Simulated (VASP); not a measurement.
# Cd3Pt7 in VASP: settings compared

One slab, Cd3Pt7, is run at these levels: PBE+D4, RPBE+D3+U; tasks: relaxation of the atoms.

Program: VASP 6.6.1. These are calculated values, not measurements. Logs are shortened: lines on timing, memory, paths and dates and some standing lists are left out, and cuts for length are marked.

**1. The cell of the first run**

The cell holds a slab with vacuum, 10 atoms: a = 4.011 Å, b = 4.011 Å, c = 23.021 Å, α = 90.00°, β = 90.00°, γ = 90.00°.

**2. Relaxation of the atoms, PBE+D4 (the (1 0 0) slab of CdPt3, cut from the database cell, not relaxed)**

Contents of INCAR:

```
SYSTEM = Cd3Pt7
PREC = Accurate ; ENCUT = 520
EDIFF = 1E-6 ; ISMEAR = 0
SIGMA = 0.05 ; LREAL = .FALSE.
LASPH = .TRUE. ; NELM = 60
ALGO = Normal ; ISIF = 2
LWAVE = .FALSE. ; LCHARG = .FALSE.
LDIPOL = .TRUE. ; IDIPOL = 3
DIPOL = 0.5 0.5 0.500 ; GGA = PE
IVDW = 13 ; IBRION = 2
NSW = 60 ; EDIFFG = -0.02
```

Contents of KPOINTS:

```
regular mesh
0
G
  7 7 1
  0 0 0
```

Contents of POSCAR:

```
Cd3Pt7
1.0
    4.0107275700      0.0000000000      0.0000000000
    0.0000000000      4.0107275700      0.0000000000
    0.0000000000      0.0000000000     23.0214551400
Cd Pt
3 7
Selective dynamics
Direct
    0.0000000000      0.0000000000      0.3257830556  F F F
    0.0000000000      0.0000000000      0.5000000000  T T T
    0.0000000000      0.0000000000      0.6742169444  T T T
    0.5000000000      0.5000000000      0.3257830556  F F F
    0.0000000000      0.5000000000      0.4128915278  F F F
    0.5000000000      0.0000000000      0.4128915278  F F F
    0.5000000000      0.5000000000      0.5000000000  T T T
    0.0000000000      0.5000000000      0.5871084722  T T T
    0.5000000000      0.0000000000      0.5871084722  T T T
    0.5000000000      0.5000000000      0.6742169444  T T T
```

Potentials or basis: VASP PAW PBE potentials, release 64 (Cd, Pt).

On the command line:

```console
> cat potpaw_PBE.64/Cd/POTCAR potpaw_PBE.64/Pt/POTCAR > POTCAR
> mpirun -np 1 vasp_std > vasp.out
```

OUTCAR:

```text
SYSTEM = Cd3Pt7
   PREC = Accurate
   ENCUT = 520
   EDIFF = 1E-6
   ISMEAR = 0
   LREAL = .FALSE.
   LASPH = .TRUE.
   NELM = 60
   ISIF = 2
   GGA = PE
   IVDW = 13
   IBRION = 2
   NSW = 60
   EDIFFG = -0.02

 ion  position               nearest neighbor table
   1  0.000  0.000  0.326-   4 2.84   4 2.84   4 2.84   4 2.84   5 2.84   6 2.84   6 2.84   5 2.84

   2  0.000  0.000  0.500-   7 2.84   7 2.84   7 2.84   7 2.84   9 2.84   5 2.84   6 2.84   8 2.84
                             6 2.84   5 2.84   9 2.84   8 2.84
   3  0.000  0.000  0.674-  10 2.84  10 2.84  10 2.84  10 2.84   9 2.84   9 2.84   8 2.84   8 2.84

   4  0.500  0.500  0.326-   1 2.84   1 2.84   1 2.84   1 2.84   6 2.84   6 2.84   5 2.84   5 2.84

   5  0.000  0.500  0.413-   6 2.84   6 2.84   6 2.84   6 2.84   7 2.84   1 2.84   2 2.84   2 2.84
                             4 2.84   4 2.84   7 2.84   1 2.84
   6  0.500  0.000  0.413-   5 2.84   5 2.84   5 2.84   5 2.84   7 2.84   4 2.84   2 2.84   7 2.84
                             1 2.84   2 2.84   4 2.84   1 2.84
   7  0.500  0.500  0.500-   2 2.84   2 2.84   2 2.84   2 2.84   9 2.84   5 2.84   6 2.84   9 2.84
                             6 2.84   5 2.84   8 2.84   8 2.84
   8  0.000  0.500  0.587-   9 2.84   9 2.84   9 2.84   9 2.84  10 2.84   2 2.84   3 2.84   3 2.84
                             7 2.84   7 2.84  10 2.84   2 2.84
   9  0.500  0.000  0.587-   8 2.84   8 2.84   8 2.84   8 2.84  10 2.84   7 2.84   3 2.84  10 2.84
                             2 2.84   3 2.84   7 2.84   2 2.84
  10  0.500  0.500  0.674-   3 2.84   3 2.84   3 2.84   3 2.84   9 2.84   9 2.84   8 2.84   8 2.84

  LATTYP: Found a simple tetragonal cell.
 ALAT       =     4.0107275700
 C/A-ratio  =     5.7399698030

  Lattice vectors:

 A1 = (   4.0107275700,   0.0000000000,   0.0000000000)
 A2 = (   0.0000000000,   4.0107275700,   0.0000000000)
 A3 = (   0.0000000000,   0.0000000000,  23.0214551400)

Analysis of symmetry for initial positions (statically):
=====================================================================
 Subroutine PRICEL returns:
 Original cell was already a primitive cell.

 Routine SETGRP: Setting up the symmetry group for a
 simple tetragonal supercell.

 Subroutine GETGRP returns: Found 16 space group operations
 (whereof 16 operations were pure point group operations)
 out of a pool of 16 trial point group operations.

The static configuration has the point symmetry D_4h.

Analysis of symmetry for dynamics (positions and initial velocities):
=====================================================================
 Subroutine PRICEL returns:
 Original cell was already a primitive cell.

 Routine SETGRP: Setting up the symmetry group for a
 simple tetragonal supercell.

 Subroutine GETGRP returns: Found 16 space group operations
 (whereof 16 operations were pure point group operations)
 out of a pool of 16 trial point group operations.

The dynamic configuration has the point symmetry D_4h.

Analysis of constrained symmetry for selective dynamics:
=====================================================================
 Subroutine PRICEL returns:
 Original cell was already a primitive cell.

 Routine SETGRP: Setting up the symmetry group for a
 simple tetragonal supercell.

 Subroutine GETGRP returns: Found  8 space group operations
 (whereof  8 operations were pure point group operations)
 out of a pool of 16 trial point group operations.

The constrained configuration has the point symmetry C_4v.

 Subroutine INISYM returns: Found  8 space group operations
 (whereof  8 operations are pure point group operations),
 and found     1 'primitive' translations

----------------------------------------------------------------------------------------

                                     Primitive cell

  volume of cell :     370.3216

  direct lattice vectors                    reciprocal lattice vectors
     4.010727570  0.000000000  0.000000000     0.249331320  0.000000000  0.000000000
     0.000000000  4.010727570  0.000000000     0.000000000  0.249331320  0.000000000
     0.000000000  0.000000000 23.021455140     0.000000000  0.000000000  0.043437741

  length of vectors
     4.010727570  4.010727570 23.021455140     0.249331320  0.249331320  0.043437741

  position of ions in fractional coordinates (direct lattice)
     0.000000000  0.000000000  0.325783056
     0.000000000  0.000000000  0.500000000
     0.000000000  0.000000000  0.674216944
     0.500000000  0.500000000  0.325783056
[... 60 lines left out ...]
   total plane-waves  NPLWV = 162000
   dimension x,y,z NGX =    30 NGY =   30 NGZ =  180
   dimension x,y,z NGXF=    60 NGYF=   60 NGZF=  360
   ions per type =               3   7
   NGX,Y,Z   is equivalent  to a cutoff of  12.44, 12.44, 13.00 a.u.
   NGXF,Y,Z  is equivalent  to a cutoff of  24.87, 24.87, 26.00 a.u.
 SYSTEM =  Cd3Pt7
   PREC   = accura    normal or accurate (medium, high low for compatibility)
   ISTART =      0    job   : 0-new  1-cont  2-samecut
   ICHARG =      2    charge: 1-file 2-atom 10-const
   ISPIN  =      1    spin polarized calculation?
   LNONCOLLINEAR =      F non collinear calculations
   LSORBIT =      F    spin-orbit coupling
   LASPH  =      T    aspherical Exc in radial PAW
   ENCUT  =  520.0 eV  38.22 Ry    6.18 a.u.   7.46  7.46 42.80*2*pi/ulx,y,z
   NELM   =     60;   NELMIN=  2; NELMDL= -5     # of ELM steps
   EDIFF  = 0.1E-05   stopping-criterion for ELM
   LREAL  =      F    real-space projection
   EDIFFG = -.2E-01   stopping-criterion for IOM
   NSW    =     60    number of steps for IOM
   IBRION =      2    ionic relax: 0-MD 1-quasi-New 2-CG
   NFREE  =      1    steps in history (QN), initial steepest desc. (CG)
   ISIF   =      2    stress and relaxation
   ISYM   =      2    0-nonsym 1-usesym 2-fastsym
   POTIM  = 0.5000    time-step for ionic-motion
   TEBEG  =    0.0;   TEEND  =   0.0 temperature during run
   PSTRESS=    0.0 pullay stress
   NELECT =     106.0000    total number of electrons
   NUPDOWN=      -1.0000    fix difference up-down
   EMIN   =  10.00;   EMAX   =-10.00  energy-range for DOS
   EFERMI =   0.00;   METHOD = LEGACY
   ISMEAR =     0;   SIGMA  =   0.05  broadening in eV -4-tet -1-fermi 0-gaus
   EFERMI_NEDOS =   21; number of points for ismear=-14 and -15
   IALGO  =     38    algorithm
   IMIX   =      4    mixing-type and parameters
     AMIX     =   0.40;   BMIX     =  1.00
     AMIX_MAG =   1.60;   BMIX_MAG =  1.00
  volume/ion in A,a.u.               =      37.03       249.91
  Fermi-wavevector in a.u.,A,eV,Ry     =   1.078906  2.038837 15.837711  1.164039
  Thomas-Fermi vector in A             =   2.214857
   LORBIT       =      0    0 simple, 1 ext, 2 COOP (PROOUT), +10 PAW based schemes
   GGA     = PE    functional components
   LHFCALC =     F    Hartree Fock is set to
   AEXX    =    0.0000 exact exchange contribution
   IVDW    =    13    specifies the selected vdW correction
   LEPSILON=     F    determine dielectric tensor
   LRPA    =     F    only Hartree local field effects (RPA)
 conjugate gradient relaxation of ions
 non-spin polarized calculation
 Gauss-broadening in eV      SIGMA  =   0.05
  energy-cutoff  :      520.00
  volume of cell :      370.32
 maximum number of plane-waves:     10023
 NGX is ok and might be reduce to    30
   NGX = 15   NGY = 15   NGZ = 85

--------------------------------------- Ionic step        1  -------------------------------------------

 number of electron     106.0000006 magnetization

 Free energy of the ion-electron system (eV)
  ---------------------------------------------------
  ext. energy  EPLUGINS =         0.00000000
  ---------------------------------------------------
  free energy    TOTEN  =       -44.38273831 eV

  energy without entropy =      -44.36894016  energy(sigma->0) =      -44.37583923

------------------------ aborting loop because EDIFF is reached ----------------------------------------

  DFT-D4 for vdW energy calculation

  Edisp (eV):   -5.44733
[... 33 lines left out ...]
  FREE ENERGIE OF THE ION-ELECTRON SYSTEM (eV)
  ---------------------------------------------------
  free  energy   TOTEN  =       -49.8300705136 eV

  energy  without entropy=      -49.8162723577  energy(sigma->0) =      -49.82317144

 dipolmoment           0.000000      0.000000      0.000545 electrons x Angstroem

--------------------------------------- Ionic step        2  -------------------------------------------

 number of electron     106.0000004 magnetization

------------------------ aborting loop because EDIFF is reached ----------------------------------------
[... 85 lines left out ...]
  FREE ENERGIE OF THE ION-ELECTRON SYSTEM (eV)
  ---------------------------------------------------
  free  energy   TOTEN  =       -50.0192313137 eV

  energy  without entropy=      -50.0072761535  energy(sigma->0) =      -50.01325373

 vacuum level on the upper side and lower side of the slab       (xc-potential included)        -0.232        -0.001

[... ionic steps 4 to 10 ...]

--------------------------------------- Ionic step       11  -------------------------------------------

 number of electron     106.0000007 magnetization

------------------------ aborting loop because EDIFF is reached ----------------------------------------
[... 91 lines left out ...]
--------------------------------------- Ionic step       13  -------------------------------------------

 number of electron     106.0000007 magnetization

 dipolmoment           0.000000      0.000000     -0.019065 electrons x Angstroem

 Free energy of the ion-electron system (eV)
  ---------------------------------------------------
  ext. energy  EPLUGINS =         0.00000000
  ---------------------------------------------------
  free energy    TOTEN  =       -44.56477217 eV

  energy without entropy =      -44.55286863  energy(sigma->0) =      -44.55882040

 E-fermi :   0.8184     XC(G=0):  -6.4656

 val. band max:        0.7957889668   @ k =   0.2857   0.1429   0.0000
 cond. band min:       0.8601382670   @ k =   0.1429   0.0000   0.0000
 fundamental gap:      0.0643493003
 Fermi energy:         0.8183520362

 k-point     1 :       0.0000    0.0000    0.0000
  band No.  band energies     occupation
      1      -8.3162      2.00000
      2      -7.8170      2.00000
      3      -7.7943      2.00000
      4      -7.6483      2.00000
      5      -7.5908      2.00000
      6      -7.5908      2.00000
[... 649 lines left out ...]
     62       3.6937      0.00000
     63       3.8356      0.00000

------------------------ aborting loop because EDIFF is reached ----------------------------------------

 vacuum level on the upper side and lower side of the slab       (xc-potential included)        -0.121         0.096

  DFT-D4 for vdW energy calculation

  Edisp (eV):   -5.46117

  FORCE on cell =-STRESS in cart. coord.  units (eV):
  Direction    XX          YY          ZZ          XY          YZ          ZX
  --------------------------------------------------------------------------------------
  -------------------------------------------------------------------------------------
  Total      -6.02487    -6.02487    -0.27948     0.00000     0.00000     0.00000
  in kB     -26.06630   -26.06630    -1.20914     0.00000     0.00000     0.00000
  external pressure =      -17.78 kB  Pullay stress =        0.00 kB
[... 25 lines left out ...]
  FREE ENERGIE OF THE ION-ELECTRON SYSTEM (eV)
  ---------------------------------------------------
  free  energy   TOTEN  =       -50.0259381909 eV

  energy  without entropy=      -50.0140346511  energy(sigma->0) =      -50.01998642

 reached required accuracy - stopping structural energy minimisation

 vacuum level on the upper side and lower side of the slab         5.543         5.768
```

It took 19 min on 1 thread of Intel Xeon 6975P-C (Granite Rapids), shared host; peak memory 0.53 GiB.

Results:

```
Free energy                : -50.0259 eV
Energy gained by relaxing  : 19.6 meV/atom
Ionic steps                : 13
Band gap on the k mesh     : none (metal or under the smearing width)
Dispersion energy per atom : -0.546 eV
```

Step by step:
```csv
step,energy change (eV),largest force (eV/Å),pressure (GPa)
1,0.0000,0.9600,-2.01
2,-0.0751,0.9567,-1.99
3,-0.1892,0.9504,-1.80
4,-0.1915,0.9505,-1.74
5,-0.1915,0.9504,-1.75
6,-0.1950,0.9461,-1.82
7,-0.1954,0.9454,-1.84
8,-0.1954,0.9456,-1.84
9,-0.1957,0.9444,-1.82
10,-0.1958,0.9459,-1.81
11,-0.1958,0.9437,-1.80
12,-0.1958,0.9436,-1.80
13,-0.1959,0.9432,-1.78
```

Final structure:
```xyz
10
Lattice="4.0107 0.0000 0.0000 0.0000 4.0107 0.0000 0.0000 0.0000 23.0215" Properties=species:S:1:pos:R:3 pbc="T T T"
Cd    0.0000    0.0000    7.5000
Cd    0.0000    0.0000   11.4951
Cd    4.0107    4.0107   15.7313
Pt    2.0054    2.0054    7.5000
Pt    0.0000    2.0054    9.5054
Pt    2.0054    0.0000    9.5054
Pt    2.0054    2.0054   11.4892
Pt    0.0000    2.0054   13.4759
Pt    2.0054    0.0000   13.4759
Pt    2.0054    2.0054   15.3097
```

Levels at points of the mesh, in eV from the Fermi level:
| k point | band 50 | band 51 | band 52 | band 53 | band 54 | band 55 | band 56 | band 57 |
| --- | --- | --- | --- | --- | --- | --- | --- | --- |
| (0.00, 0.00, 0.00) | 0.07 | 0.10 | 0.13 | 0.13 | 0.54 | 0.57 | 1.34 | 2.27 |

The run has no spin-orbit coupling, so splittings on Pt are missing.

**3. Relaxation of the atoms, RPBE+D3+U (the (1 0 0) slab of CdPt3, cut from the database cell, not relaxed)**

Contents of INCAR:

```
SYSTEM = Cd3Pt7
PREC = Accurate ; ENCUT = 520
EDIFF = 1E-6 ; ISMEAR = 0
SIGMA = 0.1 ; LREAL = .FALSE.
LASPH = .TRUE. ; NELM = 100
ALGO = Fast ; ISIF = 2
LWAVE = .FALSE. ; LCHARG = .FALSE.
LMAXMIX = 4 ; LDAU = .TRUE.
LDAUTYPE = 2 ; LDAUL = -1 2
LDAUU = 0 5.3 ; LDAUJ = 0 1
LDAUPRINT = 1 ; LDIPOL = .TRUE.
IDIPOL = 3 ; DIPOL = 0.5 0.5 0.500
GGA = RP ; IVDW = 11
IBRION = 2 ; NSW = 40
EDIFFG = -0.01
```

Contents of KPOINTS:

```
Automatic mesh
0
G
  7 7 1
  0 0 0
```

POSCAR is that of step 2.

Potentials or basis: VASP PAW PBE potentials, release 64 (Cd, Pt).

On the command line:

```console
> cat potpaw_PBE.64/Cd/POTCAR potpaw_PBE.64/Pt/POTCAR > POTCAR
> mpirun -np 1 vasp_std > vasp.out
```

It took 25 min on 1 thread of Intel Xeon 6975P-C (Granite Rapids), shared host; peak memory 0.54 GiB.

The run converged. Its results:

- Free energy: -27.1330 eV
- Energy gained by relaxing: 22.4 meV/atom
- Ionic steps: 18
- Band gap on the k mesh: none (metal or under the smearing width)
- Dispersion energy per atom: -0.825 eV

The path:
| step | energy change (eV) | largest force (eV/Å) | pressure (GPa) |
| --- | --- | --- | --- |
| 1 | 0.0000 | 0.9541 | -1.82 |
| 2 | -0.0650 | 0.9539 | -1.90 |
| 3 | -0.1747 | 0.9444 | -2.00 |
| 4 | -0.1853 | 0.9377 | -2.00 |
| 5 | -0.2207 | 0.9394 | -1.93 |
| 6 | -0.2212 | 0.9388 | -1.94 |
| 7 | -0.2212 | 0.9391 | -1.94 |
| 8 | -0.2219 | 0.9381 | -1.91 |
| 9 | -0.2223 | 0.9369 | -1.87 |
| 10 | -0.2220 | 0.9350 | -1.80 |
| 11 | -0.2223 | 0.9355 | -1.85 |
| 12 | -0.2229 | 0.9371 | -1.82 |
| 13 | -0.2236 | 0.9389 | -1.77 |
| 14 | -0.2234 | 0.9429 | -1.64 |
| 15 | -0.2238 | 0.9391 | -1.72 |
| 16 | -0.2240 | 0.9421 | -1.66 |
| 17 | -0.2241 | 0.9407 | -1.68 |
| 18 | -0.2242 | 0.9416 | -1.66 |

Final structure:
```cif
data_structure
_symmetry_space_group_name_H-M 'P 1'
_symmetry_Int_Tables_number 1
_cell_length_a 4.0107
_cell_length_b 4.0107
_cell_length_c 23.0215
_cell_angle_alpha 90.000
_cell_angle_beta 90.000
_cell_angle_gamma 90.000
_cell_volume 370.32
loop_
_atom_site_label
_atom_site_type_symbol
_atom_site_fract_x
_atom_site_fract_y
_atom_site_fract_z
_atom_site_occupancy
Cd1 Cd 0.00000 0.00000 0.32578 1
Cd2 Cd 0.00000 0.00000 0.49848 1
Cd3 Cd 0.00000 0.00000 0.68430 1
Pt1 Pt 0.50000 0.50000 0.32578 1
Pt2 Pt 0.00000 0.50000 0.41289 1
Pt3 Pt 0.50000 0.00000 0.41289 1
Pt4 Pt 0.50000 0.50000 0.49796 1
Pt5 Pt 0.00000 0.50000 0.58333 1
Pt6 Pt 0.50000 0.00000 0.58333 1
Pt7 Pt 0.50000 0.50000 0.66306 1
```

Levels at points of the mesh, in eV from the Fermi level:
```
           k point  band 50  band 51  band 52  band 53  band 54  band 55  band 56  band 57
(0.00, 0.00, 0.00)    -0.33     0.11     0.11     0.45     0.52     0.56     1.87     2.97
```

Eigenvalues of the final occupation matrices:
```
    site  spin  trace               eigenvalues
site 4 d     1   4.36  0.84 0.86 0.86 0.88 0.91
site 4 d     2   4.36  0.84 0.86 0.86 0.88 0.91
site 5 d     1   4.28  0.79 0.80 0.88 0.90 0.91
site 5 d     2   4.28  0.79 0.80 0.88 0.90 0.91
site 6 d     1   4.28  0.79 0.80 0.88 0.90 0.91
site 6 d     2   4.28  0.79 0.80 0.88 0.90 0.91
site 7 d     1   4.25  0.77 0.77 0.89 0.89 0.93
site 7 d     2   4.25  0.77 0.77 0.89 0.89 0.93
site 8 d     1   4.27  0.77 0.79 0.88 0.91 0.92
site 8 d     2   4.27  0.77 0.79 0.88 0.91 0.92
site 9 d     1   4.27  0.77 0.79 0.88 0.91 0.92
site 9 d     2   4.27  0.77 0.79 0.88 0.91 0.92
```

Caveat: the PAW data sets were made with another functional, which shifts forces and pressure a little; U without spin polarisation on a metal has little footing; the U is typed as a test and isn't derived for this compound. The run has no spin-orbit coupling, so splittings on Pt are missing.
